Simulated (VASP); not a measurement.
# GdP (Fm-3m) in VASP: a series of runs

Runs on GdP. Level: r2SCAN. Tasks: single point.

All numbers are computed with VASP 6.6.1; they aren't measurements. Logs are shortened: lines on timing, memory, paths and dates and some standing lists are left out, and cuts for length are marked.

**1. The cell of the first run**

The structure is cubic, space group Fm-3m (No. 225). The conventional cell has a = 5.740 Å, b = 5.740 Å, c = 5.740 Å, α = 90.00°, β = 90.00°, γ = 90.00°. Within 3.8 Å of Gd (site symmetry m-3m) lie 6 P at 2.87 Å. Within 3.8 Å of P (site symmetry m-3m) lie 6 Gd at 2.87 Å.

**2. Single point, r2SCAN, collinear spin, ferromagnetic start**

The input, POSCAR:

```
GdP
1.0
    0.0000000000      2.8699375197      2.8699375197
    2.8699375197      0.0000000000      2.8699375197
    2.8699375197      2.8699375197      0.0000000000
Gd P
1 1
Direct
    0.0000000000      0.0000000000      0.0000000000
    0.5000000000      0.5000000000      0.5000000000
```

The input, INCAR.step1:

```
SYSTEM = GdP
PREC     = Accurate       ! precision mode
ENCUT    = 520            ! plane-wave cutoff, eV
ISMEAR   = -1             ! smearing method
SIGMA    = 0.05           ! smearing width, eV
LREAL    = .False.        ! projectors in reciprocal space
LASPH    = .True.         ! aspherical terms in the spheres
NELM     = 150            ! most SCF steps
ISPIN    = 2              ! spin polarisation
MAGMOM   = 7 0            ! initial moments
LMAXMIX  = 6              ! l up to which the mixer works
NBANDS   = 22             ! bands
GGA      = PE             ! functional
ALGO     = Normal         ! electronic algorithm
EDIFF    = 1E-4           ! SCF threshold, eV
LWAVE    = .True.         ! write WAVECAR
LCHARG   = .False.        ! write CHGCAR
```

The input, INCAR.step2:

```
SYSTEM = GdP
PREC     = Accurate       ! precision mode
ENCUT    = 520            ! plane-wave cutoff, eV
EDIFF    = 1E-6           ! SCF threshold, eV
ISMEAR   = -1             ! smearing method
SIGMA    = 0.05           ! smearing width, eV
LREAL    = .False.        ! projectors in reciprocal space
LASPH    = .True.         ! aspherical terms in the spheres
NELM     = 150            ! most SCF steps
ALGO     = Normal         ! electronic algorithm
ISIF     = 2              ! what is computed and relaxed
LWAVE    = .False.        ! write WAVECAR
LCHARG   = .False.        ! write CHGCAR
ISPIN    = 2              ! spin polarisation
MAGMOM   = 7 0            ! initial moments
LORBIT   = 11             ! projections on sites
LMAXMIX  = 6              ! l up to which the mixer works
METAGGA  = R2SCAN         ! meta-GGA
LMIXTAU  = .True.       
NBANDS   = 22             ! bands
ISTART   = 1
```

The input, KPOINTS:

```
Automatic mesh
0
Gamma
  12 12 12
  0 0 0
```

Potentials or basis: VASP PAW PBE potentials, release 64 (Gd, P).

Command:

```console
$ cat potpaw_PBE.64/Gd/POTCAR potpaw_PBE.64/P/POTCAR > POTCAR
$ cp INCAR.step1 INCAR
$ mpirun -np 1 vasp_std > vasp.out
$ cp INCAR.step2 INCAR
$ mpirun -np 1 vasp_std > vasp.out
```

OUTCAR:

```text
SYSTEM = GdP
   PREC = Accurate
   ENCUT = 520
   EDIFF = 1E-6
   ISMEAR = -1
   LREAL = .False.
   LASPH = .True.
   NELM = 150
   ISIF = 2
   ISPIN = 2
   LORBIT = 11
   METAGGA = R2SCAN
   ISTART = 1

 ion  position               nearest neighbor table
   1  0.000  0.000  0.000-   2 2.87   2 2.87   2 2.87   2 2.87   2 2.87   2 2.87
   2  0.500  0.500  0.500-   1 2.87   1 2.87   1 2.87   1 2.87   1 2.87   1 2.87

  LATTYP: Found a face centered cubic cell.
 ALAT       =     5.7398750394

  Lattice vectors:

 A1 = (   0.0000000000,   2.8699375197,   2.8699375197)
 A2 = (   2.8699375197,   0.0000000000,   2.8699375197)
 A3 = (   2.8699375197,   2.8699375197,   0.0000000000)

Analysis of symmetry for initial positions (statically):
=====================================================================
 Subroutine PRICEL returns:
 Original cell was already a primitive cell.

 Routine SETGRP: Setting up the symmetry group for a
 face centered cubic supercell.

 Subroutine GETGRP returns: Found 48 space group operations
 (whereof 48 operations were pure point group operations)
 out of a pool of 48 trial point group operations.

The static configuration has the point symmetry O_h .

Analysis of symmetry for dynamics (positions and initial velocities):
=====================================================================
 Subroutine PRICEL returns:
 Original cell was already a primitive cell.

 Routine SETGRP: Setting up the symmetry group for a
 face centered cubic supercell.

 Subroutine GETGRP returns: Found 48 space group operations
 (whereof 48 operations were pure point group operations)
 out of a pool of 48 trial point group operations.

The dynamic configuration has the point symmetry O_h .

Analysis of structural, dynamic, and magnetic symmetry:
=====================================================================
 Subroutine PRICEL returns:
 Original cell was already a primitive cell.

 Routine SETGRP: Setting up the symmetry group for a
 face centered cubic supercell.

 Subroutine GETGRP returns: Found 48 space group operations
 (whereof 48 operations were pure point group operations)
 out of a pool of 48 trial point group operations.

The overall configuration has the point symmetry O_h .

 Subroutine INISYM returns: Found 48 space group operations
[... 114 lines left out ...]
   IALGO  =     38    algorithm
   IMIX   =      4    mixing-type and parameters
     AMIX     =   0.40;   BMIX     =  1.00
     AMIX_MAG =   1.60;   BMIX_MAG =  1.00
  volume/ion in A,a.u.               =      23.64       159.52
  Fermi-wavevector in a.u.,A,eV,Ry     =   1.287563  2.433140 22.555974  1.657817
  Thomas-Fermi vector in A             =   2.419569
   LORBIT       =     11    0 simple, 1 ext, 2 COOP (PROOUT), +10 PAW based schemes
   METAGGA = R2SCAN    functional components
   LHFCALC =     F    Hartree Fock is set to
   AEXX    =    0.0000 exact exchange contribution
   IVDW    =     0    specifies the selected vdW correction
   LEPSILON=     F    determine dielectric tensor
   LRPA    =     F    only Hartree local field effects (RPA)
 spin polarized calculation
  energy-cutoff  :      520.00
  volume of cell :       47.28
 maximum number of plane-waves:      1303
   NGX = 15   NGY = 15   NGZ = 15

 number of electron      22.9999993 magnetization       6.9966825

 Free energy of the ion-electron system (eV)
  ---------------------------------------------------
  ext. energy  EPLUGINS =         0.00000000
  ---------------------------------------------------
  free energy    TOTEN  =       -53.63834930 eV

  energy without entropy =      -53.63728022  energy(sigma->0) =      -53.63781476

 E-fermi :   4.1105     XC(G=0): -10.8681

 val. band max:        4.0924369960   @ k =   0.5000   0.5000   0.0000
 cond. band min:       4.1160375041   @ k =   0.0833   0.0000   0.0000
 fundamental gap:      0.0236005081
 Fermi energy:         4.1105201538

 spin component 1

 k-point     1 :       0.0000    0.0000    0.0000
  band No.  band energies     occupation
      1     -42.3667      1.00000
      2     -18.9419      1.00000
      3     -18.9418      1.00000
      4     -18.9418      1.00000
      5      -6.6845      1.00000
      6      -0.9167      1.00000
[... 589 lines left out ...]
     21      11.6152      0.00000
     22      13.4816      0.00000

 [... further k-points ...]

 spin component 2

 k-point     1 :       0.0000    0.0000    0.0000
  band No.  band energies     occupation
      1     -38.6180      1.00000
      2     -16.3613      1.00000
      3     -16.3613      1.00000
      4     -16.3613      1.00000
      5      -6.6499      1.00000
      6       3.8657      0.99258
[... 589 lines left out ...]
     21      12.5952      0.00000
     22      14.1997      0.00000

 [... further k-points ...]

------------------------ aborting loop because EDIFF is reached ----------------------------------------

  FORCE on cell =-STRESS in cart. coord.  units (eV):
  Direction    XX          YY          ZZ          XY          YZ          ZX
  --------------------------------------------------------------------------------------
  -------------------------------------------------------------------------------------
  Total        0.0114275      0.0114275      0.0114275      0.0000000      0.0000000     -0.0000000
  in kB        0.3872708      0.3872708      0.3872708      0.0000000      0.0000000     -0.0000000
  external PRESSURE =       0.3872708 kB  Pullay stress =       0.0000000 kB

 VOLUME and BASIS-vectors are now :
 -----------------------------------------------------------------------------
  energy-cutoff  :      520.00
  volume of cell :       47.28
      direct lattice vectors                 reciprocal lattice vectors
     0.000000000  2.869937520  2.869937520    -0.174219821  0.174219821  0.174219821
     2.869937520  0.000000000  2.869937520     0.174219821 -0.174219821  0.174219821
     2.869937520  2.869937520  0.000000000     0.174219821  0.174219821 -0.174219821

 POSITION                                       TOTAL-FORCE (eV/Angst)
 -----------------------------------------------------------------------------------
      0.00000      0.00000      0.00000        -0.000000      0.000000     -0.000000
      2.86994      2.86994      2.86994         0.000000      0.000000      0.000000
 -----------------------------------------------------------------------------------
    total drift:                               -0.000000      0.000000      0.000000

  FREE ENERGIE OF THE ION-ELECTRON SYSTEM (eV)
  ---------------------------------------------------
  free  energy   TOTEN  =       -53.6383492969 eV

  energy  without entropy=      -53.6372802182  energy(sigma->0) =      -53.63781476

 total charge

# of ion       s       p       d       f       tot
--------------------------------------------------
    1        2.032   5.658   0.501   6.972  15.162
    2        1.019   1.577   0.000   0.000   2.596
--------------------------------------------------
tot          3.050   7.235   0.501   6.972  17.758

 magnetization (x)

# of ion       s       p       d       f       tot
--------------------------------------------------
    1       -0.012  -0.136   0.078   6.858   6.788
    2       -0.012  -0.073   0.000   0.000  -0.085
--------------------------------------------------
tot         -0.025  -0.209   0.078   6.858   6.703
```

Wall time 6.9 min (1 thread of Intel Xeon 6975P-C (Granite Rapids), shared host); peak memory 0.29 GiB.

What came out:

* Free energy: -53.6383 eV
* Pressure: 0.0 GPa
* Band gap on the k mesh: zero (filled and empty bands overlap)
* Net moment: 7.00 μB per cell
* Site moments: Gd +6.79; P -0.09 μB
* Valence electrons inside the program's atomic spheres: Gd 15.16; P 2.60

Caveat: the PAW data sets were made with another functional, which shifts forces and pressure a little; spin-orbit coupling is left out, which moves the levels of the heavy elements; a cell with one magnetic atom can't hold antiferromagnetic order, which such compounds often take; semilocal functionals describe open f shells poorly, which spoils levels, moments and volumes. The state reached can hang on the start; a lower one may exist.

**3. Single point, r2SCAN, collinear spin, ferromagnetic start (24.11 Å³/atom)**

This run uses another cell than the first one, of 24.11 Å³/atom.

The input, POSCAR:

```
GdP
1.0
    0.0000000000      2.8889442823      2.8889442823
    2.8889442823      0.0000000000      2.8889442823
    2.8889442823      2.8889442823      0.0000000000
Gd P
1 1
Direct
    0.0000000000      0.0000000000      0.0000000000
    0.5000000000      0.5000000000      0.5000000000
```

The input, INCAR.step1:

```
PREC = Accurate
ENCUT = 520
ISMEAR = -1
SIGMA = 0.05
LREAL = F
LASPH = T
NELM = 150
ISPIN = 2
MAGMOM = 7 0
LMAXMIX = 6
NBANDS = 22
GGA = PE
ALGO = Normal
EDIFF = 1E-4
LWAVE = T
LCHARG = F
```

The input, INCAR.step2:

```
PREC = Accurate
ENCUT = 520
EDIFF = 1E-6
ISMEAR = -1
SIGMA = 0.05
LREAL = F
LASPH = T
NELM = 150
ALGO = Normal
ISIF = 2
LWAVE = F
LCHARG = F
ISPIN = 2
MAGMOM = 7 0
LORBIT = 11
LMAXMIX = 6
METAGGA = R2SCAN
LMIXTAU = T
NBANDS = 22
ISTART = 1
```

The input, KPOINTS:

```
regular mesh
0
Gamma
  12 12 12
```

Potentials or basis: VASP PAW PBE potentials, release 64 (Gd, P).

Command:

```console
$ cat potpaw_PBE.64/Gd/POTCAR potpaw_PBE.64/P/POTCAR > POTCAR
$ cp INCAR.step1 INCAR
$ mpirun -np 1 vasp_std > vasp.out
$ cp INCAR.step2 INCAR
$ mpirun -np 1 vasp_std > vasp.out
```

It took 7.2 min on 1 thread of Intel Xeon 6975P-C (Granite Rapids), shared host; peak memory 0.3 GiB.

It converged, with:

```
Free energy                                           : -53.6342 eV
Pressure                                              : -1.6 GPa
Band gap on the k mesh                                : zero (filled and empty bands overlap)
Net moment                                            : 7.00 μB per cell
Site moments                                          : Gd +6.79; P -0.08 μB
Valence electrons inside the program's atomic spheres : Gd 15.15; P 2.59
```

Levels at points of the mesh, in eV from the Fermi level:
Spin up:
```csv
k point,band 11,band 12,band 13,band 14,band 15,band 16,band 17,band 18,band 19,band 20
"(0.00, 0.00, 0.00)",-4.99,-4.99,0.48,0.48,0.48,1.39,1.39,1.39,2.07,2.07
"(0.50, 0.00, 0.00)",-4.99,-4.96,-4.39,-2.27,-2.27,4.13,4.13,4.40,4.48,7.79
"(0.50, 0.50, 0.00)",-5.01,-5.00,-2.56,-0.60,-0.60,-0.51,3.20,4.54,4.98,4.98
```
Spin down:
| k point | band 5 | band 6 | band 7 | band 8 | band 9 | band 10 | band 11 | band 12 |
| --- | --- | --- | --- | --- | --- | --- | --- | --- |
| (0.00, 0.00, 0.00) | -10.70 | -0.26 | -0.26 | -0.26 | 1.93 | 2.11 | 2.11 | 2.11 |
| (0.50, 0.00, 0.00) | -9.03 | -4.13 | -2.09 | -2.09 | 1.84 | 1.99 | 1.99 | 2.12 |
| (0.50, 0.50, 0.00) | -9.84 | -2.25 | -0.83 | -0.83 | 0.03 | 2.07 | 2.09 | 2.12 |

Caveat: the PAW data sets were made with another functional, which shifts forces and pressure a little; spin-orbit coupling is left out, which moves the levels of the heavy elements; a cell with one magnetic atom can't hold antiferromagnetic order, which such compounds often take; semilocal functionals describe open f shells poorly, which spoils levels, moments and volumes. The state reached can hang on the start; a lower one may exist.

The gap in the log of VASP goes by the Fermi energy; the results here count the filled bands.